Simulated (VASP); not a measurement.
# NaSe (Fm-3m) in VASP: notebook, part 2 of 2

VASP 6.6.1.

### Step 3. Single point, PBEsol

This run uses another cell than the first one, of 26.82 Å³/atom.

The input, INCAR:

```
SYSTEM = NaSe
PREC = Accurate
ENCUT = 520
EDIFF = 1E-6
ISMEAR = -1
SIGMA = 0.01
LREAL = .False.
LASPH = .True.
NELM = 100
ALGO = Normal
ISIF = 2
LWAVE = .False.
LCHARG = .False.
GGA = PS
NBANDS = 14
```

The input, KPOINTS:

```
Automatic mesh
0
Gamma
  7 7 7
  0 0 0
```

The input, POSCAR:

```
NaSe
1.0
    0.0000000000      2.9932610000      2.9932610000
    2.9932610000      0.0000000000      2.9932610000
    2.9932610000      2.9932610000      0.0000000000
Na Se
1 1
Direct
    0.0000000000      0.0000000000      0.0000000000
    0.5000000000      0.5000000000      0.5000000000
```

Potentials or basis: VASP PAW PBE potentials, release 64 (Na_pv, Se).

Run with:

```console
$ cat potpaw_PBE.64/Na_pv/POTCAR potpaw_PBE.64/Se/POTCAR > POTCAR
$ mpirun -np 1 vasp_std > vasp.out
```

OUTCAR:

```text
SYSTEM = NaSe
   PREC = Accurate
   ENCUT = 520
   EDIFF = 1E-6
   ISMEAR = -1
   LREAL = .False.
   LASPH = .True.
   NELM = 100
   ISIF = 2
   GGA = PS

 ion  position               nearest neighbor table
   1  0.000  0.000  0.000-
   2  0.500  0.500  0.500-

  LATTYP: Found a face centered cubic cell.
 ALAT       =     5.9865220000

  Lattice vectors:

 A1 = (   0.0000000000,   2.9932610000,   2.9932610000)
 A2 = (   2.9932610000,   0.0000000000,   2.9932610000)
 A3 = (   2.9932610000,   2.9932610000,   0.0000000000)

Analysis of symmetry for initial positions (statically):
=====================================================================
 Subroutine PRICEL returns:
 Original cell was already a primitive cell.

 Routine SETGRP: Setting up the symmetry group for a
 face centered cubic supercell.

 Subroutine GETGRP returns: Found 48 space group operations
 (whereof 48 operations were pure point group operations)
 out of a pool of 48 trial point group operations.

The static configuration has the point symmetry O_h .

Analysis of symmetry for dynamics (positions and initial velocities):
=====================================================================
 Subroutine PRICEL returns:
 Original cell was already a primitive cell.

 Routine SETGRP: Setting up the symmetry group for a
 face centered cubic supercell.

 Subroutine GETGRP returns: Found 48 space group operations
 (whereof 48 operations were pure point group operations)
 out of a pool of 48 trial point group operations.

The dynamic configuration has the point symmetry O_h .

 Subroutine INISYM returns: Found 48 space group operations
 (whereof 48 operations are pure point group operations),
 and found     1 'primitive' translations

----------------------------------------------------------------------------------------

                                     Primitive cell

  volume of cell :      53.6369

  direct lattice vectors                    reciprocal lattice vectors
     0.000000000  2.993261000  2.993261000    -0.167041898  0.167041898  0.167041898
     2.993261000  0.000000000  2.993261000     0.167041898 -0.167041898  0.167041898
     2.993261000  2.993261000  0.000000000     0.167041898  0.167041898 -0.167041898

  length of vectors
     4.233110302  4.233110302  4.233110302     0.289325055  0.289325055  0.289325055

  position of ions in fractional coordinates (direct lattice)
     0.000000000  0.000000000  0.000000000
     0.500000000  0.500000000  0.500000000

  ion indices of the primitive-cell ions
   primitive index   ion index
                 1           1
                 2           2

----------------------------------------------------------------------------------------

 KPOINTS: Automatic mesh

Automatic generation of k-mesh.
 Grid dimensions read from file:
 generate k-points for:    7    7    7

 Generating k-lattice:

  Cartesian coordinates                     Fractional coordinates (reciprocal lattice)
    -0.023863128  0.023863128  0.023863128     0.142857143  0.000000000  0.000000000
     0.023863128 -0.023863128  0.023863128     0.000000000  0.142857143  0.000000000
     0.023863128  0.023863128 -0.023863128     0.000000000  0.000000000  0.142857143

  Length of vectors
     0.041332151  0.041332151  0.041332151

  Shift w.r.t. Gamma in fractional coordinates (k-lattice)
     0.000000000  0.000000000  0.000000000

 Subroutine IBZKPT returns following result:
 ===========================================

 Found     20 irreducible k-points:

 Following reciprocal coordinates:
            Coordinates               Weight
  0.000000  0.000000  0.000000      1.000000
  0.142857  0.000000  0.000000      8.000000
  0.285714  0.000000  0.000000      8.000000
  0.428571  0.000000  0.000000      8.000000
  0.142857  0.142857  0.000000      6.000000
  0.285714  0.142857  0.000000     24.000000
[... 12 lines left out ...]
 -0.428571  0.428571  0.142857     24.000000
 -0.285714  0.428571  0.142857     24.000000
   k-points           NKPTS =     20   k-points in BZ     NKDIM =     20   number of bands    NBANDS=     14
   number of dos      NEDOS =    301   number of ions     NIONS =      2
   total plane-waves  NPLWV =  32768
   dimension x,y,z NGX =    32 NGY =   32 NGZ =   32
   dimension x,y,z NGXF=    64 NGYF=   64 NGZF=   64
   ions per type =               1   1
   NGX,Y,Z   is equivalent  to a cutoff of  12.57, 12.57, 12.57 a.u.
   NGXF,Y,Z  is equivalent  to a cutoff of  25.13, 25.13, 25.13 a.u.
 SYSTEM =  NaSe
   PREC   = accura    normal or accurate (medium, high low for compatibility)
   ISTART =      0    job   : 0-new  1-cont  2-samecut
   ICHARG =      2    charge: 1-file 2-atom 10-const
   ISPIN  =      1    spin polarized calculation?
   LNONCOLLINEAR =      F non collinear calculations
   LSORBIT =      F    spin-orbit coupling
   LASPH  =      T    aspherical Exc in radial PAW
   ENCUT  =  520.0 eV  38.22 Ry    6.18 a.u.   7.87  7.87  7.87*2*pi/ulx,y,z
   NELM   =    100;   NELMIN=  2; NELMDL= -5     # of ELM steps
   EDIFF  = 0.1E-05   stopping-criterion for ELM
   LREAL  =      F    real-space projection
   EDIFFG = 0.1E-04   stopping-criterion for IOM
   NSW    =      0    number of steps for IOM
   IBRION =     -1    ionic relax: 0-MD 1-quasi-New 2-CG
   NFREE  =      0    steps in history (QN), initial steepest desc. (CG)
   ISIF   =      2    stress and relaxation
   ISYM   =      2    0-nonsym 1-usesym 2-fastsym
   POTIM  = 0.5000    time-step for ionic-motion
   TEBEG  =    0.0;   TEEND  =   0.0 temperature during run
   PSTRESS=    0.0 pullay stress
   NELECT =      13.0000    total number of electrons
   NUPDOWN=      -1.0000    fix difference up-down
   EMIN   =  10.00;   EMAX   =-10.00  energy-range for DOS
   EFERMI =   0.00;   METHOD = LEGACY
   ISMEAR =    -1;   SIGMA  =   0.01  broadening in eV -4-tet -1-fermi 0-gaus
   EFERMI_NEDOS =   21; number of points for ismear=-14 and -15
   IALGO  =     38    algorithm
   IMIX   =      4    mixing-type and parameters
     AMIX     =   0.40;   BMIX     =  1.00
     AMIX_MAG =   1.60;   BMIX_MAG =  1.00
  volume/ion in A,a.u.               =      26.82       180.98
  Fermi-wavevector in a.u.,A,eV,Ry     =   1.020708  1.928858 14.175149  1.041844
  Thomas-Fermi vector in A             =   2.154292
   LORBIT       =      0    0 simple, 1 ext, 2 COOP (PROOUT), +10 PAW based schemes
   GGA     = PS    functional components
   LHFCALC =     F    Hartree Fock is set to
   AEXX    =    0.0000 exact exchange contribution
   IVDW    =     0    specifies the selected vdW correction
   LEPSILON=     F    determine dielectric tensor
   LRPA    =     F    only Hartree local field effects (RPA)
 non-spin polarized calculation
  energy-cutoff  :      520.00
  volume of cell :       53.64
 maximum number of plane-waves:      1464
   NGX = 15   NGY = 15   NGZ = 15

 number of electron      13.0000003 magnetization

 Free energy of the ion-electron system (eV)
  ---------------------------------------------------
  ext. energy  EPLUGINS =         0.00000000
  ---------------------------------------------------
  free energy    TOTEN  =        -5.93932691 eV

  energy without entropy =       -5.93742087  energy(sigma->0) =       -5.93837389

 E-fermi :  -0.0635     XC(G=0):  -8.2540

 val. band max:       -0.0958962201   @ k =   0.4286   0.2857   0.1429
 cond. band min:      -0.0629873458   @ k =  -0.1429   0.1429   0.0000
 fundamental gap:      0.0329088744
 Fermi energy:        -0.0634993997

 k-point     1 :       0.0000    0.0000    0.0000
  band No.  band energies     occupation
      1     -22.0457      2.00000
      2     -22.0457      2.00000
      3     -22.0457      2.00000
      4     -11.4609      2.00000
      5       0.3890      0.00000
      6       0.3890      0.00000
      7       0.3890      0.00000
      8       3.6801      0.00000
      9       8.6498      0.00000
     10       8.6498      0.00000
     11       8.6498      0.00000
     12      10.9551      0.00000
     13      10.9551      0.00000
     14      11.3765      0.00000
[... 307 lines left out ...]
 k-point    20 :      -0.2857    0.4286    0.1429
  band No.  band energies     occupation
      1     -22.0542      2.00000
      2     -22.0542      2.00000
      3     -22.0498      2.00000
      4     -10.9050      2.00000
      5      -1.4965      2.00000
      6      -1.4121      2.00000
      7      -0.5615      2.00000
      8       6.4984      0.00000
      9       7.5828      0.00000
     10       8.4991      0.00000
     11       9.2862      0.00000
     12      12.2567      0.00000
     13      12.9948      0.00000
     14      15.2404      0.00000

------------------------ aborting loop because EDIFF is reached ----------------------------------------

  FORCE on cell =-STRESS in cart. coord.  units (eV):
  Direction    XX          YY          ZZ          XY          YZ          ZX
  --------------------------------------------------------------------------------------
  -------------------------------------------------------------------------------------
  Total       -0.5876999     -0.5876999     -0.5876999      0.0000000      0.0000000     -0.0000000
  in kB      -17.5550643    -17.5550643    -17.5550643      0.0000000      0.0000000     -0.0000000
  external PRESSURE =     -17.5550643 kB  Pullay stress =       0.0000000 kB

 VOLUME and BASIS-vectors are now :
 -----------------------------------------------------------------------------
  energy-cutoff  :      520.00
  volume of cell :       53.64
      direct lattice vectors                 reciprocal lattice vectors
     0.000000000  2.993261000  2.993261000    -0.167041898  0.167041898  0.167041898
     2.993261000  0.000000000  2.993261000     0.167041898 -0.167041898  0.167041898
     2.993261000  2.993261000  0.000000000     0.167041898  0.167041898 -0.167041898

 POSITION                                       TOTAL-FORCE (eV/Angst)
 -----------------------------------------------------------------------------------
      0.00000      0.00000      0.00000         0.000000      0.000000      0.000000
      2.99326      2.99326      2.99326         0.000000      0.000000      0.000000
 -----------------------------------------------------------------------------------
    total drift:                                0.000000     -0.000000     -0.000000

  FREE ENERGIE OF THE ION-ELECTRON SYSTEM (eV)
  ---------------------------------------------------
  free  energy   TOTEN  =        -5.9393269092 eV

  energy  without entropy=       -5.9374208674  energy(sigma->0) =       -5.93837389
```

stdout:

```text
POSCAR found type information on POSCAR NaSe
 POSCAR found :  2 types and       2 ions
 scaLAPACK will be used
 -----------------------------------------------------------------------------
|                                                                             |
|                                                                             |
|     You enforced a specific xc type in the INCAR file but a different       |
|     I HOPE YOU KNOW WHAT YOU ARE DOING!                                     |
|                                                                             |
 -----------------------------------------------------------------------------

 LDA part: xc-table for (Slater+PW92), standard interpolation
 POSCAR, INCAR and KPOINTS ok, starting setup
 FFT: planning ... GRIDC
 FFT: planning ... GRID_SOFT
 FFT: planning ... GRID
 WAVECAR not read
 entering main loop
```

Run time: 14 s. Hardware: 1 thread of Intel Xeon Platinum 8375C at 2.90GHz (Ice Lake), shared host; peak memory 0.17 GiB.

What came out:

| Property | Result |
| --- | --- |
| Free energy | -5.9393 eV |
| Pressure | -1.8 GPa |
| Band gap on the k mesh | zero (an odd number of electrons rules out a gap without spin polarisation) |

Levels at points of the mesh, in eV from the Fermi level:
| k point | band 3 | band 4 | band 5 | band 6 | band 7 | band 8 | band 9 | band 10 | band 11 | band 12 |
| --- | --- | --- | --- | --- | --- | --- | --- | --- | --- | --- |
| (0.00, 0.00, 0.00) | -21.98 | -11.40 | 0.45 | 0.45 | 0.45 | 3.74 | 8.71 | 8.71 | 8.71 | 11.02 |

Caveat: the PAW data sets were made with another functional, which shifts forces and pressure a little.

### Step 4. Single point, PBEsol

This run uses another cell than the first one, of 27.49 Å³/atom.

The input, INCAR:

```
PREC = Accurate
ENCUT = 520
EDIFF = 1E-6
ISMEAR = -1
SIGMA = 0.01
LREAL = False
LASPH = True
NELM = 100
ALGO = Normal
ISIF = 2
LWAVE = False
LCHARG = False
GGA = PS
NBANDS = 14
```

The input, KPOINTS:

```
regular mesh
0
Gamma
  7 7 7
```

The input, POSCAR:

```
NaSe
1.0
    0.0000000000      3.0179998161      3.0179998161
    3.0179998161      0.0000000000      3.0179998161
    3.0179998161      3.0179998161      0.0000000000
Na Se
1 1
Direct
    0.0000000000      0.0000000000      0.0000000000
    0.5000000000      0.5000000000      0.5000000000
```

Run with:

```console
$ cat potpaw_PBE.64/Na_pv/POTCAR potpaw_PBE.64/Se/POTCAR > POTCAR
$ mpirun -np 1 vasp_std > vasp.out
```

Wall time 14 s (1 thread of Intel Xeon Platinum 8375C at 2.90GHz (Ice Lake), shared host); peak memory 0.17 GiB.

Results (log left out):

```
Free energy            : -5.9230 eV
Pressure               : -2.2 GPa
Band gap on the k mesh : zero (an odd number of electrons rules out a gap without spin polarisation)
```

Levels at points of the mesh, in eV from the Fermi level:
| k point | band 3 | band 4 | band 5 | band 6 | band 7 | band 8 | band 9 | band 10 | band 11 | band 12 |
| --- | --- | --- | --- | --- | --- | --- | --- | --- | --- | --- |
| (0.00, 0.00, 0.00) | -22.02 | -11.34 | 0.43 | 0.43 | 0.43 | 3.64 | 8.68 | 8.68 | 8.68 | 10.95 |

Caveat: the PAW data sets were made with another functional, which shifts forces and pressure a little.

### Step 5. The runs side by side

| cell | gap on the mesh (eV) | pressure (GPa) |
| --- | --- | --- |
| a = 4.198 Å, angles 60.0°, 2 atoms | none | -1.3 |
| a = 4.233 Å, angles 60.0°, 2 atoms | none | -1.8 |
| a = 4.268 Å, angles 60.0°, 2 atoms | none | -2.2 |

Alike in all rows: task single point; level PBEsol; potentials or basis VASP PAW PBE potentials, release 64 (Na_pv, Se); no spin polarisation; k mesh 7 × 7 × 7; cutoff (eV) 520; smearing fermi-dirac 0.01 eV.

Caveats: the PAW data sets were made with another functional, which shifts forces and pressure a little.

Absolute energies hang on the potentials; compare differences alone.

The gap in the log of VASP goes by the Fermi energy; the results here count the filled bands.